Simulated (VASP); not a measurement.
# What goes wrong when the modes of K2TiF6 are computed with a bad input, part 3 of 3

Some phonon runs on K2TiF6 get a fault in the input on purpose. Which of them show, and how? The starting structure is a measured crystal structure from the Crystallography Open Database.

VASP 6.6.1.

Results so far: reference A1g (3) 614.9 cm⁻¹; a k mesh far too coarse A1g (3) 611.9 cm⁻¹.

## (4) Modes with a structure that was not relaxed

Level of this step: LDA; plane waves and PAW (Ti_sv, K_sv, F) (VASP).

A slip made on purpose: a structure that was not relaxed. Against step 2 the input has another starting structure (also changed: NELM).

File INCAR:

```
SYSTEM = K2TiF6
PREC = Accurate
ENCUT = 520
EDIFF = 1E-08
NELM = 60
ISMEAR = 0
SIGMA = 0.03
LREAL = .FALSE.
ALGO = Normal
GGA = CA
NBANDS = 45
LASPH = .TRUE.
LORBIT = 11
LWAVE = .FALSE.
LCHARG = .FALSE.
KPAR = 16
IBRION = 6
NFREE = 2
POTIM = 0.015
NSW = 1
ISIF = 2
```

File POSCAR:

```
K2TiF6
1.0
    5.7150000000      0.0000000000      0.0000000000
   -2.8575000000      4.9493351826      0.0000000000
    0.0000000000      0.0000000000      4.6560000000
Ti K F
1 2 6
Direct
    0.0000000000      0.0000000000      0.0000000000
    0.6666666667      0.3333333333      0.3000000000
    0.3333333333      0.6666666667      0.7000000000
    0.8440000000      0.6880000000      0.7560000000
    0.3120000000      0.1560000000      0.7560000000
    0.8440000000      0.1560000000      0.7560000000
    0.6880000000      0.8440000000      0.2440000000
    0.1560000000      0.3120000000      0.2440000000
    0.1560000000      0.8440000000      0.2440000000
```

File KPOINTS:

```
Automatic mesh
0
Gamma
6 6 6
0 0 0
```

Potentials, in the order of the species: Ti_sv, K_sv and F (LDA family, release 64).

Started as:

```console
> mpirun -np 16 vasp_std
```

Output:

```text
[banner, memory and clock lines left out]
running   16 mpi-ranks, on    1 nodes
[...]
[... a notice as in an earlier step ...]

 LDA part: xc-table for (Slater(with rela. corr.)+CA(PZ))
 , standard interpolation
 POSCAR, INCAR and KPOINTS ok, starting setup
[...]
entering main loop
       N       E                     dE             d eps       ncg     rms          rms(c)
DAV:   1     0.809574019031E+03    0.80957E+03   -0.38119E+04  3060   0.164E+03
DAV:   2     0.165066482441E+02   -0.79307E+03   -0.76936E+03  3765   0.486E+02
DAV:   3    -0.600405191839E+02   -0.76547E+02   -0.76252E+02  3629   0.155E+02
DAV:   4    -0.640101776826E+02   -0.39697E+01   -0.39596E+01  4888   0.318E+01
[...]
DAV:  16    -0.542047515341E+02   -0.96633E-07   -0.87099E-07  4033   0.477E-03    0.381E-03
DAV:  17    -0.542047513888E+02    0.14522E-06   -0.29751E-07  4121   0.421E-03    0.166E-03
DAV:  18    -0.542047513811E+02    0.77071E-08   -0.49055E-08  3867   0.120E-03
   1 F= -.54204751E+02 E0= -.54204751E+02  d E =-.169594E-27
[... from here on, the cycles between the ionic steps are left out ...]
   2 F= -.54201991E+02 E0= -.54201991E+02  d E =-.203486E-25
   3 F= -.54201991E+02 E0= -.54201991E+02  d E =-.205682E-25
   4 F= -.54202283E+02 E0= -.54202283E+02  d E =-.508169E-25
   5 F= -.54202283E+02 E0= -.54202283E+02  d E =-.509161E-25
   6 F= -.54204586E+02 E0= -.54204586E+02  d E =-.697042E-27
   7 F= -.54204586E+02 E0= -.54204586E+02  d E =-.631128E-27
   8 F= -.54206019E+02 E0= -.54206019E+02  d E =-.155521E-28
   9 F= -.54203297E+02 E0= -.54203297E+02  d E =-.183840E-25
  10 F= -.54204459E+02 E0= -.54204459E+02  d E =-.649401E-27
  11 F= -.54204459E+02 E0= -.54204459E+02  d E =-.634582E-27
  12 F= -.54212963E+02 E0= -.54212963E+02  d E =-.866379E-27
  13 F= -.54194639E+02 E0= -.54194639E+02  d E =-.122598E-26
  14 F= -.54218613E+02 E0= -.54218613E+02  d E =-.405668E-26
  15 F= -.54189524E+02 E0= -.54189524E+02  d E =-.381526E-27
 Finite differences progress:
  Degree of freedom:   7/  7
  Displacement:        2/  2
  Total:              14/ 14
```

Elapsed: 3.9 min, on 16 MPI ranks of Intel Xeon 6975P-C (Granite Rapids), shared host; peak memory 16 GiB; 62 min of CPU time.

OUTCAR, selected parts (step 4):

```text
  Total       -5.4345882     -5.4869211     -8.1079012      0.0000000     -0.1179661      0.0000000
  in kB      -66.1151745    -66.7518380    -98.6377052      0.0000000     -1.4351313      0.0000000
  external PRESSURE =     -77.1682392 kB  Pullay stress =       0.0000000 kB

 POSITION                                       TOTAL-FORCE (eV/Angst)
 -----------------------------------------------------------------------------------
      0.00000      0.00000      0.00000         0.000000     -0.045560     -0.050487
      2.85750      1.64978      1.39680         0.000000      0.000025      0.091751
     -0.00000      3.29956      3.25920         0.000000     -0.000115     -0.091778
      2.85750      3.40514      3.50494         0.000000      0.673131      1.059548
      1.33731      0.77210      3.51994        -0.533642     -0.306905      0.976344
      4.37769      0.77210      3.51994         0.533642     -0.306905      0.976344
      1.52019      4.17724      1.13606         0.538801      0.304862     -0.990075
      0.00000      1.54419      1.13606         0.000000     -0.623394     -0.981571
     -1.52019      4.17724      1.13606        -0.538801      0.304862     -0.990075
 -----------------------------------------------------------------------------------
    total drift:                               -0.000000      0.000095      0.000048

  FREE ENERGIE OF THE ION-ELECTRON SYSTEM (eV)
  ---------------------------------------------------
  free  energy   TOTEN  =       -54.1895237647 eV

  energy  without entropy=      -54.1895237647  energy(sigma->0) =      -54.18952376

[... 1 part as in an earlier step ...]

[... 2 further parts left out ...]
[key lines of the parts left out:]
E-fermi :  -2.3467
```

With a structure that was not relaxed the modes are at the top A1g (3) 524.5, Eu (4) 482.9 cm⁻¹, at the bottom A2u (1) 77.7, A2g 77.4 cm⁻¹, with 12 more of the listed ones between; the largest shift is -112.0 cm⁻¹, in Eu (4), from the reference.

## (5) Modes with low precision and real-space projectors

A slip made on purpose: low precision and real-space projectors. Against step 2 the input has PREC = Low and LREAL = Auto (also changed: NELM).

INCAR, as its differences from that of step 4:

```diff
@@ -1,3 +1,3 @@
 SYSTEM = K2TiF6
-PREC = Accurate
+PREC = Low
 ENCUT = 520
@@ -7,3 +7,3 @@
 SIGMA = 0.03
-LREAL = .FALSE.
+LREAL = Auto
 ALGO = Normal
```

File POSCAR:

```
K2TiF6
1.0
    5.5506589853      0.0000000000      0.0000000000
   -2.7753294927      4.8070116890      0.0000000000
    0.0000000000      0.0000000000      4.4387935366
Ti K F
1 2 6
Direct
    0.0000000000      0.0000000000      0.0000000000
    0.6666666667      0.3333333333      0.2951025822
    0.3333333333      0.6666666667      0.7048974178
    0.8389698239      0.6779396479      0.7675429836
    0.3220603521      0.1610301761      0.7675429836
    0.8389698239      0.1610301761      0.7675429836
    0.6779396479      0.8389698239      0.2324570164
    0.1610301761      0.3220603521      0.2324570164
    0.1610301761      0.8389698239      0.2324570164
```

KPOINTS is that of step 4.

Started as:

```console
> mpirun -np 16 vasp_std
```

Output:

```text
[... set-up lines as in an earlier step ...]
 entering main loop
       N       E                     dE             d eps       ncg     rms          rms(c)
DAV:   1     0.829879361594E+03    0.82988E+03   -0.38477E+04  3060   0.167E+03
DAV:   2     0.255262775751E+02   -0.80435E+03   -0.77620E+03  3529   0.497E+02
DAV:   3    -0.596111686991E+02   -0.85137E+02   -0.84686E+02  3574   0.165E+02
DAV:   4    -0.637873326504E+02   -0.41762E+01   -0.41656E+01  4896   0.339E+01
[...]
DAV:  15    -0.546650715733E+02    0.28629E-06   -0.44595E-06  3875   0.130E-02    0.602E-03
DAV:  16    -0.546650711042E+02    0.46908E-06   -0.78051E-07  4032   0.112E-02    0.824E-04
DAV:  17    -0.546650711096E+02   -0.53969E-08   -0.58412E-08  3728   0.125E-03
   1 F= -.54665071E+02 E0= -.54665071E+02  d E =-.386161E-12
[... from here on, the cycles between the ionic steps are left out ...]
   2 F= -.54657408E+02 E0= -.54657408E+02  d E =-.472462E-11
   3 F= -.54657408E+02 E0= -.54657408E+02  d E =-.470664E-11
   4 F= -.54657200E+02 E0= -.54657200E+02  d E =-.265601E-11
   5 F= -.54657200E+02 E0= -.54657200E+02  d E =-.265824E-11
   6 F= -.54664762E+02 E0= -.54664762E+02  d E =-.463661E-12
   7 F= -.54664762E+02 E0= -.54664762E+02  d E =-.455472E-12
   8 F= -.54665148E+02 E0= -.54665148E+02  d E =-.168200E-13
   9 F= -.54664577E+02 E0= -.54664577E+02  d E =-.707677E-11
  10 F= -.54665921E+02 E0= -.54665921E+02  d E =-.449311E-12
  11 F= -.54665862E+02 E0= -.54665862E+02  d E =-.451489E-12
  12 F= -.54664192E+02 E0= -.54664192E+02  d E =-.278035E-12
  13 F= -.54665334E+02 E0= -.54665334E+02  d E =-.115371E-11
  14 F= -.54664079E+02 E0= -.54664079E+02  d E =-.180817E-11
  15 F= -.54663886E+02 E0= -.54663886E+02  d E =-.156876E-12
 Finite differences progress:
  Degree of freedom:   7/  7
  Displacement:        2/  2
  Total:              14/ 14
```

Run time: 86 s. Hardware: 16 MPI ranks; peak memory 11 GiB.

From OUTCAR (step 5):

```text
  Total       -1.4870715     -1.5442383     -1.1256317      0.0000000     -0.0410720      0.0000000
  in kB      -20.1167471    -20.8900859    -15.2272769      0.0000000     -0.5556129      0.0000000
  external PRESSURE =     -18.7447033 kB  Pullay stress =       0.0000000 kB

 POSITION                                       TOTAL-FORCE (eV/Angst)
 -----------------------------------------------------------------------------------
      0.00000      0.00000      0.00000         0.000000     -0.046183     -0.077399
      2.77533      1.60234      1.30990        -0.000000      0.027765      0.000197
     -0.00000      3.20467      3.12889        -0.000000      0.028568     -0.038320
      2.77533      3.25886      3.39196         0.000000     -0.107581      0.199479
      1.34074      0.77407      3.40696        -0.022348      0.016361     -0.059822
      4.20992      0.77407      3.40696         0.022348      0.016361     -0.059822
      1.43459      4.03294      1.03183         0.031582      0.035838      0.008053
      0.00000      1.54815      1.03183         0.000000     -0.006967      0.019583
     -1.43459      4.03294      1.03183        -0.031582      0.035838      0.008053
 -----------------------------------------------------------------------------------
    total drift:                                0.000000     -0.258942      0.148360

  FREE ENERGIE OF THE ION-ELECTRON SYSTEM (eV)
  ---------------------------------------------------
  free  energy   TOTEN  =       -54.6638856788 eV

  energy  without entropy=      -54.6638856788  energy(sigma->0) =      -54.66388568

[... 2 parts as in an earlier step ...]

[... 1 further part left out ...]
[key lines of the parts left out:]
E-fermi :  -1.9051
```

Three frequencies should lie near zero, those of the translations, and here fewer than three do (the smallest in size are -75.3, -75.3 and -98.1 cm⁻¹), so no mode of this run is used. As printed, the frequencies run from -232.9 to 677.0 cm⁻¹, imaginary ones as negative numbers.

## (6) Modes with a cutoff far too low

A slip made on purpose: a cutoff far too low. Against step 2 the input has ENCUT = 220 (also changed: NELM).

INCAR, as its differences from that of step 5:

```diff
@@ -1,4 +1,4 @@
 SYSTEM = K2TiF6
-PREC = Low
-ENCUT = 520
+PREC = Accurate
+ENCUT = 220
 EDIFF = 1E-08
@@ -7,3 +7,3 @@
 SIGMA = 0.03
-LREAL = Auto
+LREAL = .FALSE.
 ALGO = Normal
```

POSCAR is that of step 5.

KPOINTS is that of step 5.

Started as:

```console
> mpirun -np 16 vasp_std
```

Output:

```text
[... set-up lines as in an earlier step ...]
 entering main loop
       N       E                     dE             d eps       ncg     rms          rms(c)
DAV:   1     0.482121412414E+03    0.48212E+03   -0.24735E+04  3131   0.917E+02
DAV:   2    -0.232313262408E+02   -0.50535E+03   -0.49282E+03  3640   0.334E+02
DAV:   3    -0.608784583862E+02   -0.37647E+02   -0.37539E+02  4125   0.968E+01
DAV:   4    -0.621016601334E+02   -0.12232E+01   -0.12214E+01  4760   0.149E+01
[...]
DAV:  15    -0.540122816080E+02    0.94815E-08   -0.39594E-07  4699   0.306E-03    0.128E-03
DAV:  16    -0.540122815791E+02    0.28853E-07   -0.51852E-08  3256   0.259E-03    0.361E-04
DAV:  17    -0.540122815806E+02   -0.14488E-08   -0.12088E-08  2651   0.563E-04
   1 F= -.54012282E+02 E0= -.54012282E+02  d E =-.200425E-11
[... from here on, the cycles between the ionic steps are left out ...]
   2 F= -.54007193E+02 E0= -.54007193E+02  d E =-.736426E-49
   3 F= -.54007193E+02 E0= -.54007193E+02  d E =-.732633E-49
   4 F= -.54008137E+02 E0= -.54008137E+02  d E =-.917326E-11
   5 F= -.54008137E+02 E0= -.54008137E+02  d E =-.917145E-11
   6 F= -.54011894E+02 E0= -.54011894E+02  d E =-.241718E-11
   7 F= -.54011894E+02 E0= -.54011894E+02  d E =-.240385E-11
   8 F= -.54010308E+02 E0= -.54010308E+02  d E =-.177961E-44
   9 F= -.54013701E+02 E0= -.54013701E+02  d E =-.175878E-48
  10 F= -.54011790E+02 E0= -.54011790E+02  d E =-.241064E-11
  11 F= -.54011790E+02 E0= -.54011790E+02  d E =-.241400E-11
  12 F= -.54000592E+02 E0= -.54000592E+02  d E =-.344598E-11
  13 F= -.54019683E+02 E0= -.54019683E+02  d E =-.398408E-11
  14 F= -.54004731E+02 E0= -.54004731E+02  d E =-.116861E-10
  15 F= -.54017393E+02 E0= -.54017393E+02  d E =-.175877E-11
 Finite differences progress:
  Degree of freedom:   7/  7
  Displacement:        2/  2
  Total:              14/ 14
```

Wall time 44 s (16 MPI ranks); peak memory 6.7 GiB.

Parts of OUTCAR (step 6):

```text
  Total     -157.8428853   -157.9615934   -159.4731178      0.0000000     -0.1195097      0.0000000
  in kB    -2135.2607835  -2136.8666380  -2157.3141786      0.0000000     -1.6166990      0.0000000
  external PRESSURE =   -2143.1472000 kB  Pullay stress =       0.0000000 kB

 POSITION                                       TOTAL-FORCE (eV/Angst)
 -----------------------------------------------------------------------------------
      0.00000      0.00000      0.00000         0.000000     -0.115618     -0.089026
      2.77533      1.60234      1.30990         0.000000     -0.004341     -0.120379
     -0.00000      3.20467      3.12889        -0.000000      0.000021      0.112400
      2.77533      3.25886      3.39196         0.000000     -0.492745     -0.258652
      1.34074      0.77407      3.40696         0.546990      0.318260     -0.416920
      4.20992      0.77407      3.40696        -0.546990      0.318260     -0.416920
      1.43459      4.03294      1.03183        -0.543950     -0.319705      0.391352
      0.00000      1.54815      1.03183        -0.000000      0.615571      0.406791
     -1.43459      4.03294      1.03183         0.543950     -0.319705      0.391352
 -----------------------------------------------------------------------------------
    total drift:                                0.000001     -0.000319      0.000852

  FREE ENERGIE OF THE ION-ELECTRON SYSTEM (eV)
  ---------------------------------------------------
  free  energy   TOTEN  =       -54.0173934420 eV

  energy  without entropy=      -54.0173934420  energy(sigma->0) =      -54.01739344

[... 1 part as in an earlier step ...]

[... 2 further parts left out ...]
[key lines of the parts left out:]
E-fermi :  -2.2797
```

With a cutoff far too low the modes are at the top A1g (3) 716.9, Eu (4) 713.6 cm⁻¹, at the bottom Eg (1) 130.4, A2g 89.9 cm⁻¹, with 12 more of the listed ones between; the largest shift is +130.0 cm⁻¹, in A2u (3), from the reference.

## (7) All runs side by side

```tsv
run	ended	A1g (3)	Eu (4)	A2u (3)	Eg (4)	A2u (1)	A1g (1)	Eg (1)	A2g	imaginary modes, each partner counted	core minutes
reference	converged	614.9	594.9	579.2	482.4	127.7	123.6	91.8	63.2	0	61.9
a k mesh far too coarse	converged	611.9	588.0	572.5	464.9	66.6	95.8	8.5	-90.1	1	2.13
a structure that was not relaxed	converged	524.5	482.9	482.7	392.2	77.7	86.5	110.3	77.4	0	62.7
low precision and real-space projectors	finished, not usable	-	-	-	-	-	-	-	-	-	22.9
a cutoff far too low	converged	716.9	713.6	709.2	598.1	147.4	137.4	130.4	89.9	0	11.7
```

Modes are in cm⁻¹, degenerate ones as one, matched between runs by symmetry and order. A number in brackets counts the listed modes of one symmetry from the lowest. The symmetry labels come from an automatic analysis and can be wrong where levels nearly coincide. Between the highest four and the lowest four, 8 more are left out. Core minutes are wall time times ranks of the run shown, on a shared host.

## (8) What came out

| Property | Result |
| --- | --- |
| A1g (3), reference | 614.9 cm⁻¹ |
| A2g, reference | 63.2 cm⁻¹ |
| A1g (3), a k mesh far too coarse | 611.9 cm⁻¹ |
| A2g, a k mesh far too coarse | -90.1 cm⁻¹ |
| A1g (3), a structure that was not relaxed | 524.5 cm⁻¹ |
| A2g, a structure that was not relaxed | 77.4 cm⁻¹ |
| A1g (3), a cutoff far too low | 716.9 cm⁻¹ |
| A2g, a cutoff far too low | 89.9 cm⁻¹ |
| run with low precision and real-space projectors | finished, not usable |

**Reading.** Finished, but so rough that the translations don't all come out near zero: low precision and real-space projectors. Finished, but with signs in the output that stand out against the reference: a k mesh far too coarse, with A2g turned imaginary (signs: a pressure of 2.8 GPa on the undisplaced cell, forces of up to 0.33 eV/Å on the undisplaced atoms and imaginary modes); a structure that was not relaxed, with modes off by up to -112 cm⁻¹, in Eu (4) (signs: a pressure of -7.6 GPa on the undisplaced cell and forces of up to 1.15 eV/Å on the undisplaced atoms); a cutoff far too low, with modes off by up to +130 cm⁻¹, in A2u (3) (signs: a pressure of -214.2 GPa on the undisplaced cell, forces of up to 0.76 eV/Å on the undisplaced atoms and a translation at -3 cm⁻¹ instead of zero). The frequencies are harmonic, and the splitting of polar modes by their long-range field is left out. Further runs on this material are not shown.

[Lines on the potential files, build, host, timing and source positions are cut from VASP's logs without a mark.]

[Logs are printed without paths, hosts, clocks, repeated set-up lines and the standing remarks that a program may print on its own settings, such as how far it seeks lower states.]

[Hosts, paths, dates, database ids (printed as entryN), source tags and the programs' standing remarks are cut or masked in the printed files.]
